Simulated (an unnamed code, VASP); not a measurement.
# Tc: VASP beside the unnamed code, part 2 of 2

Aim: how closely do two programs agree when they are given the same cell, functional and k mesh? The cell is taken from a series of runs on this material, whose earlier steps may have relaxed, scaled, displaced or heated it; both programs get it as it stands.

VASP 6.6.1 and the unnamed code.

So far: The structure; VASP: zone-centre phonons, PBEsol.

**3. The unnamed code: zone-centre phonons, PBEsol**

Level of this step: the unnamed code beside VASP: Kohn-Sham DFT, plane waves, PBEsol (unnamed code).

The unnamed code runs on its default PAW (the set named soft_2) files.

The same cell, functional, mesh and smearing now go to the unnamed code, which takes its cutoff from its data sets.

File input.yaml:

```yaml
crystal:
  lattice:
    - [2.6953941836, 0.0, 0.0]
    - [-1.3476970918, 2.3342798362, 0.0]
    - [0.0, 0.0, 4.3165483799]
  atoms:
    - { symbol: Tc, position: [0.3333333333, 0.6666666667, 0.25] }
    - { symbol: Tc, position: [0.6666666667, 0.3333333333, 0.75] }
kpoints:
  mp_grid: { grid: [18, 18, 12] }
hamiltonian:
  xc: pbesol
scf:
  occupations: { method: methfessel_paxton, width: 0.2 }
output:
  eigenvalues: true
phonons:
  method: dfpt
  qmesh: [6, 6, 4]
  temperatures: { t_max: 1000, t_step: 50 }
  qpath:
    path:
      - [[0.0, 0.0, 0.0], [0.5, 0.0, 0.0], [0.33333333, 0.33333333, 0.0], [0.0, 0.0, 0.0], [0.0, 0.0, 0.5], [0.5, 0.0, 0.5], [0.33333333, 0.33333333, 0.5], [0.0, 0.0, 0.5]]
      - [[0.5, 0.0, 0.5], [0.5, 0.0, 0.0]]
      - [[0.33333333, 0.33333333, 0.5], [0.33333333, 0.33333333, 0.0]]
    npoints: 10
```

On the command line:

```bash
> dft run input.yaml --threads 4 --pin off --max-ram 10240MiB --backend cpu --events-out ev --progress --plain --runs-dir out
```

Numbers of over 12 decimals in the logs are rounded to 6 here.

The program printed:

```text
Engine: dft, x86_64-unknown-linux-gnu
Pseudopotentials: kind: paw
Pseudopotential: Tc, paw, valence charge 15, recommended cutoff 500 eV (normal), Tc.paw
Functional definition: PBEsol
  exchange = pbesol_x
  correlation = pbesol_c
Crystal: 2 atoms, lattice volume = 27.159 Å³
Basis set: ecut = 500 eV, 687 PW (Γ), exchange–correlation on 40×40×64 points (8 copies of the dense FFT grid, shifted against one another)
Bands: 19, of which v1, the nominal top of the filled ones, is band 15 counted from 1 (14 counted from 0)
Symmetry: 24 space group operations
k-points: 259 of 3888
Non-local potential: Tc, projectors of the file, l = 0: 3, l = 1: 3, l = 2: 2, l = 3: 2
PAW form: soft (Blöchl's): semilocal exchange-correlation on the pseudo side does not see the compensation charge
PAW frozen core: Tc, regenerated for the run's functional, and the local potential with it (the file was generated under x = pbe(κ = 0.804, μ = 0.219515), c = pbe(β = 0.066725))
PAW one-centre angular grid: Tc, 590 points (default); XC on 64 Gauss nodes
Initial density: superposition of atomic densities (chi_scale 0.1, normalization cell)
Initial wavefunctions: pseudopotential atomic-orbital guess
Functional: x = pbesol(κ = 0.804, μ = 0.123457), c = pbesol(β = 0.046)
SCF iter   1: F=—  HF=-10675.711152 eV  |F-HF|=—  |Δ(HF+E_count)|=         —  Δρ=6.16e-2  dr2=9.68e-1  ethr=3.10e-3  ⟨swp⟩=5.0  Hψ=21163  notcnv=0
preconditioner: auto → none  [metal: Δε(μ)=0.006 eV  Ē_g=5.638 eV  σ=0.200 eV  W_gap=0.03  n_scr=8 (ndim 8)  ℏωp=26.7 eV  f_vac=0.000  D(μ)=1.70/eV (n_scr^D=22)  sad-step TF]
SCF iter   2: F=—  HF=-10675.440696 eV  |F-HF|=—  |Δ(HF+E_count)|=   2.70e-1  S|Δr|=    0.00e0  Δρ=3.19e-2  dr2=2.54e-1  ethr=3.10e-3  ⟨swp⟩=2.1  Hψ=8100  notcnv=0  defer=11
SCF iter   3: F=—  HF=-10675.347471 eV  |F-HF|=—  |Δ(HF+E_count)|=   9.32e-2  S|Δr|=    0.00e0  Δρ=2.39e-3  dr2=8.82e-4  ethr=8.46e-4  ⟨swp⟩=3.0  Hψ=9778  notcnv=0  defer=11
SCF iter   4: F=—  HF=-10675.347415 eV  |F-HF|=—  |Δ(HF+E_count)|=   5.69e-5  S|Δr|=    0.00e0  Δρ=2.67e-4  dr2=1.76e-5  ethr=2.94e-6  ⟨swp⟩=2.3  Hψ=8027  notcnv=0  defer=11
SCF iter   5: F=—  HF=-10675.347412 eV  |F-HF|=—  |Δ(HF+E_count)|=   2.91e-6  S|Δr|=    0.00e0  Δρ=4.35e-5  dr2=3.89e-7  ethr=5.86e-8  ⟨swp⟩=2.4  Hψ=7713  notcnv=0  defer=11
SCF iter   6: F=—  HF=-10675.347411 eV  |F-HF|=—  |Δ(HF+E_count)|=   8.85e-7  S|Δr|=    0.00e0  Δρ=7.00e-6  dr2=7.57e-9  ethr=1.30e-9  ⟨swp⟩=2.9  Hψ=8578  notcnv=0  defer=11
SCF iter   7: F=—  HF=-10675.347411 eV  |F-HF|=—  |Δ(HF+E_count)|=  8.17e-10  S|Δr|=    0.00e0  Δρ=9.71e-7  dr2=9.63e-11  ethr=2.52e-11  ⟨swp⟩=2.1  Hψ=6892  notcnv=0  defer=11
SCF iter   8: F=-10675.347411 eV  HF=-10675.347411 eV  |F-HF|=3.64e-12  |Δ(HF+E_count)|=  5.46e-12  S|Δr|=    0.00e0  Δρ=3.71e-8  dr2=1.83e-13  ethr=1.00e-12  ⟨swp⟩=5.7  Hψ=20798  notcnv=0
SCF 1 converged in 8 iterations: F = -10675.347411 eV  dr2 = 1.83e-13
  greatest PAW one-centre occupation: 0.990 electrons in one spin orbital (limit 2), on the Tc atom at site 1 (counted from 0), in its partial waves of l = 0
NSCF: frozen V_eff on 259 k-points
NSCF: frozen V_eff on 637 k-points
DFPT response loops at q = (0, 0, 0) (fractional): preconditioner auto → Kerker (q_TF=auto, 2.774 Å⁻¹) (partly filled bands, converged f_vac=0.000); β = 1.00, the filter's whole step (`scf.mixing.beta` (0.50) is not read by the response loops under this deck's `scf.mixing.preconditioner`; to damp them name `kerker` or `kerker_dos`, under which they read `scf.mixing.beta`, and type it under 1.00, their step now; both keys bind the ground state too); Broyden in place of MSR1
NSCF: frozen V_eff on 2184 k-points
DFPT response loops at q = (0, 0, 0.25) (fractional): mixed as the last ones told, above
NSCF: frozen V_eff on 1274 k-points
DFPT response loops at q = (0, 0, -0.5) (fractional): mixed as the last ones told, above
NSCF: frozen V_eff on 2394 k-points
DFPT response loops at q = (0, 0.166667, 0) (fractional): mixed as the last ones told, above
NSCF: frozen V_eff on 4104 k-points
DFPT response loops at q = (0, 0.166667, 0.25) (fractional): mixed as the last ones told, above
NSCF: frozen V_eff on 2394 k-points
DFPT response loops at q = (0, 0.166667, -0.5) (fractional): mixed as the last ones told, above
NSCF: frozen V_eff on 2394 k-points
DFPT response loops at q = (0, 0.333333, 0) (fractional): mixed as the last ones told, above
NSCF: frozen V_eff on 4104 k-points
DFPT response loops at q = (0, 0.333333, 0.25) (fractional): mixed as the last ones told, above
NSCF: frozen V_eff on 2394 k-points
DFPT response loops at q = (0, 0.333333, -0.5) (fractional): mixed as the last ones told, above
NSCF: frozen V_eff on 1274 k-points
DFPT response loops at q = (0, -0.5, 0) (fractional): mixed as the last ones told, above
NSCF: frozen V_eff on 2184 k-points
DFPT response loops at q = (0, -0.5, 0.25) (fractional): mixed as the last ones told, above
NSCF: frozen V_eff on 1274 k-points
DFPT response loops at q = (0, -0.5, -0.5) (fractional): mixed as the last ones told, above
NSCF: frozen V_eff on 4536 k-points
DFPT response loops at q = (0.166667, 0.166667, 0) (fractional): mixed as the last ones told, above
NSCF: frozen V_eff on 7776 k-points
[...]
E_paw        = -6439.407450  (= ΣΔE_a)
  E_vpaw       = -244.119090  (= ΣTr[D̂ρ^β])
  E_aug_tail   = -0.000027  (compensation charges beyond the density's cutoff)
  E_ewald      = -3921.958117
  E_core_change = 0.453689  (= ΣΔE_core)
  E_smearing   = 0.003003  (= −TS)
  E_closure    = -0.000000  (closes the sum)
  Σ components = -10675.347411   (vs F -10675.347411, Δ=0.00e0)
--- Band table (eV; the first three rows and the last of 259) ---
  k-point 0: bands = [... 11 lower, 21.9498, 22.0459, 22.7395, 22.7395, 23.4873, 23.4873, 25.4698, 26.3811]
  k-point 1: bands = [... 11 lower, 21.9031, 22.0006, 22.6876, 22.6876, 23.6046, 23.6046, 25.2279, 26.3910]
  k-point 2: bands = [... 11 lower, 21.8054, 21.8753, 22.5471, 22.5471, 23.9095, 23.9095, 24.5937, 26.4015]
  k-point 258: bands = [... 11 lower, 20.1214, 21.7823, 21.7823, 23.5215, 23.5215, 26.4593, 26.4593, 33.5621]
--- Phonons (Γ-DFPT): 2 representative perturbations + reference (Σ response iterations 6) ---
  ASR residual: 5.418e-5 → 0.000e0 eV/Å²; symmetrization residual: 2.744e-13 eV/Å²
  ASR residual per site (eV/Å²): 5.42e-5 5.42e-5
  Γ frequencies (cm⁻¹): 0.00 0.00 0.00 120.84 155.09 155.09
--- Phonons (arbitrary-q DFPT): 21 irreducible q on the 6×6×4 mesh ---
  q = [0.0000, 0.0000, 0.0000] (star 1, of the zone-centre solve; hermiticity 5.25e-14, symmetrization 6.32e-14): -0.00 0.00 0.00 120.84 155.09 155.09
  q = [0.0000, 0.0000, 0.2500] (star 2, 2 solved perturbations in 1536 linear systems a pass and spin channel, the states on 1092 of 3888 k-point pairs; hermiticity 6.33e-11, symmetrization 2.34e-10): 66.72 66.72 123.45 123.45 132.23 240.90
  q = [0.0000, 0.0000, -0.5000] (star 1, 2 solved perturbations in 896 linear systems a pass and spin channel, the states on 637 of 3888 k-point pairs; hermiticity 3.96e-11, symmetrization 4.50e-7): 110.31 110.31 110.31 110.31 227.34 227.34
  q = [0.0000, 0.1667, 0.0000] (star 6, 3 solved perturbations on 1197 of 3888 k-point pairs; hermiticity 3.74e-7, symmetrization 3.76e-7): 83.90 84.24 154.17 155.78 167.20 192.88
  q = [0.0000, 0.1667, 0.2500] (star 12, 3 solved perturbations on 2052 of 3888 k-point pairs; hermiticity 2.98e-7, symmetrization 2.41e-7): 102.65 106.40 137.86 172.07 187.88 221.95
  q = [0.0000, 0.1667, -0.5000] (star 6, 3 solved perturbations on 1197 of 3888 k-point pairs; hermiticity 6.68e-7, symmetrization 2.16e-7): 129.43 129.43 146.93 146.93 232.14 232.14
  q = [0.0000, 0.3333, 0.0000] (star 6, 3 solved perturbations on 1197 of 3888 k-point pairs; hermiticity 6.95e-7, symmetrization 4.30e-7): 129.88 133.46 164.03 205.44 228.96 237.44
  q = [0.0000, 0.3333, 0.2500] (star 12, 3 solved perturbations on 2052 of 3888 k-point pairs; hermiticity 1.03e-6, symmetrization 8.68e-7): 140.13 144.80 158.76 195.86 236.10 238.35
  q = [0.0000, 0.3333, -0.5000] (star 6, 3 solved perturbations on 1197 of 3888 k-point pairs; hermiticity 5.27e-7, symmetrization 3.28e-7): 158.82 158.82 161.90 161.90 245.14 245.14
  q = [0.0000, -0.5000, 0.0000] (star 3, 3 solved perturbations on 637 of 3888 k-point pairs; hermiticity 1.49e-4, symmetrization 5.42e-5): 130.38 145.20 172.74 228.75 260.87 262.77
  q = [0.0000, -0.5000, 0.2500] (star 6, 3 solved perturbations on 1092 of 3888 k-point pairs; hermiticity 7.02e-5, symmetrization 3.67e-5): 144.54 154.04 169.31 192.95 249.59 258.26
  q = [0.0000, -0.5000, -0.5000] (star 3, 3 solved perturbations on 637 of 3888 k-point pairs; hermiticity 1.42e-4, symmetrization 2.00e-5): 142.85 142.85 159.12 159.12 244.66 244.66
  q = [0.1667, 0.1667, 0.0000] (star 6, 2 solved perturbations in 3465 linear systems a pass and spin channel, the states on 2268 of 3888 k-point pairs; hermiticity 1.34e-7, symmetrization 1.54e-11): 130.12 133.33 158.57 185.26 219.04 226.28
  q = [0.1667, 0.1667, 0.2500] (star 12, 2 solved perturbations in 5940 linear systems a pass and spin channel, the states on 3888 of 3888 k-point pairs; hermiticity 2.37e-7, symmetrization 1.44e-10): 123.35 135.41 167.11 192.97 228.30 233.24
  q = [0.1667, 0.1667, -0.5000] (star 6, 2 solved perturbations in 3465 linear systems a pass and spin channel, the states on 2268 of 3888 k-point pairs; hermiticity 5.99e-7, symmetrization 1.90e-7): 141.54 141.54 167.72 167.72 234.89 234.89
  q = [0.1667, 0.3333, 0.0000] (star 12, 3 solved perturbations on 2268 of 3888 k-point pairs; hermiticity 2.52e-7, symmetrization 5.33e-15): 158.18 163.46 188.40 215.43 245.32 249.33
  q = [0.1667, 0.3333, 0.2500] (star 24, 3 solved perturbations on 3888 of 3888 k-point pairs: no pair is spared here; hermiticity 2.69e-7, symmetrization 5.67e-15): 136.69 168.00 179.03 194.96 243.79 253.12
  q = [0.1667, 0.3333, -0.5000] (star 12, 3 solved perturbations on 2268 of 3888 k-point pairs; hermiticity 4.38e-7, symmetrization 8.36e-8): 119.80 119.80 183.44 183.44 242.72 242.72
  q = [0.3333, 0.3333, 0.0000] (star 2, 2 solved perturbations in 1645 linear systems a pass and spin channel, the states on 1197 of 3888 k-point pairs; hermiticity 1.20e-4, symmetrization 1.94e-5): 191.69 206.40 206.40 213.53 245.35 245.35
  q = [0.3333, 0.3333, 0.2500] (star 4, 2 solved perturbations in 2820 linear systems a pass and spin channel, the states on 2052 of 3888 k-point pairs; hermiticity 1.08e-4, symmetrization 3.72e-5): 155.78 155.78 199.35 211.05 253.15 253.15
  q = [0.3333, 0.3333, -0.5000] (star 2, 2 solved perturbations in 1645 linear systems a pass and spin channel, the states on 1197 of 3888 k-point pairs; hermiticity 7.19e-5, symmetrization 1.94e-5): 81.71 81.71 216.49 216.49 242.69 242.69
  sum rule: each row above includes the acoustic sum rule's correction from the zone centre's row sums; it moved no ω² by more than (0.39 cm⁻¹)²
  mesh force constants: q→R imaginary residual 1.18e-16; ASR residual 5.418e-5 → 0.000e0 eV/Å²; symmetrization residual 5.486e-15 eV/Å²
  interpolated dispersion: 93 rows × 6 modes
  density of states and harmonic sums: on the 30×30×16 q-mesh, interpolated from the force constants of a 6×6×4 supercell (no non-analytic term)
  largest difference from the sums on the solved wave vectors: F 5.24e-3 eV, S 7.02e-6 and C_V 1.78e-6 eV/K
  zero-point energy: 0.067730 eV/cell   skipped modes (ω ≤ 0): 3   left out of the sums: 3.47e-5 of the cell's modes: C_V's classical limit lies that fraction below 3 k_B per atom; for a crystal, a wire or a layer, F and S can be off by more, and a phonons.interpolated_qmesh denser along its periods is the remedy for the sampling
[key lines of the parts left out:]
SCF converged after 8 iterations
Free energy (F): -10675.347411 eV
Fermi energy:    23.634213 eV
```

Run time: 10 min. Hardware: 4 threads of Intel Xeon 6975P-C (Granite Rapids), shared host; peak memory 6.3 GiB.

The column dr2 measures how far the density is from self-consistency, as an energy; F and HF (Harris–Foulkes) agree once it is small.

**4. Comparison**

Known differences besides the potentials themselves: VASP's run holds the zone centre alone; the data sets hold 30 valence electrons in the unnamed code (on its default PAW (the set named soft_2) files) and 26 in VASP; the unnamed code makes its cores anew for this functional, VASP keeps those of its PBE data sets. Total energies have different zeros and are not compared.

Both answers:

```tsv
quantity	unnamed code	VASP	difference
optical mode 1 (cm⁻¹)	120.8	115.5	+4.66 %
optical mode 2 to 3 (cm⁻¹)	155.1	154.6	+0.34 %
```

Modes are paired by rising frequency, not by their patterns, so a pair may set unlike modes beside each other; they are those without the splitting of longitudinal modes.

**5. What came out**

| Item | Value |
| --- | --- |
| r.m.s. difference of the optical zone-centre modes, each program's sorted by frequency (zone-centre phonons, PBEsol) | 3.1 cm⁻¹ |
| difference in optical mode 1 (zone-centre phonons, PBEsol) | +4.7 % |

In words: The r.m.s. difference of the optical zone-centre modes, each program's sorted by frequency is 3.1 cm⁻¹ (zone-centre phonons, PBEsol). The data sets hold unlike numbers of valence electrons (30 in the unnamed code and 26 in VASP), so part of the differences may come from the potentials. Among the rows given in per cent, the largest difference of the zone-centre phonons, PBEsol pair is in optical mode 1, +4.7 %. Such differences can come from data sets, numerical settings and the points named under the comparisons, not from the functional's error against experiment.

[Lines on the potential files, build, host, timing and source positions are cut from VASP's logs without a mark.]

[Logs are printed without paths, hosts, clocks, repeated set-up lines and the standing remarks that a program may print on its own settings, such as how far it seeks lower states.]

[Hosts, paths, dates, database ids (printed as entryN), source tags and the programs' standing remarks are cut or masked in the printed files.]

[VASP runs that did not converge can be left out without a line of their own.]
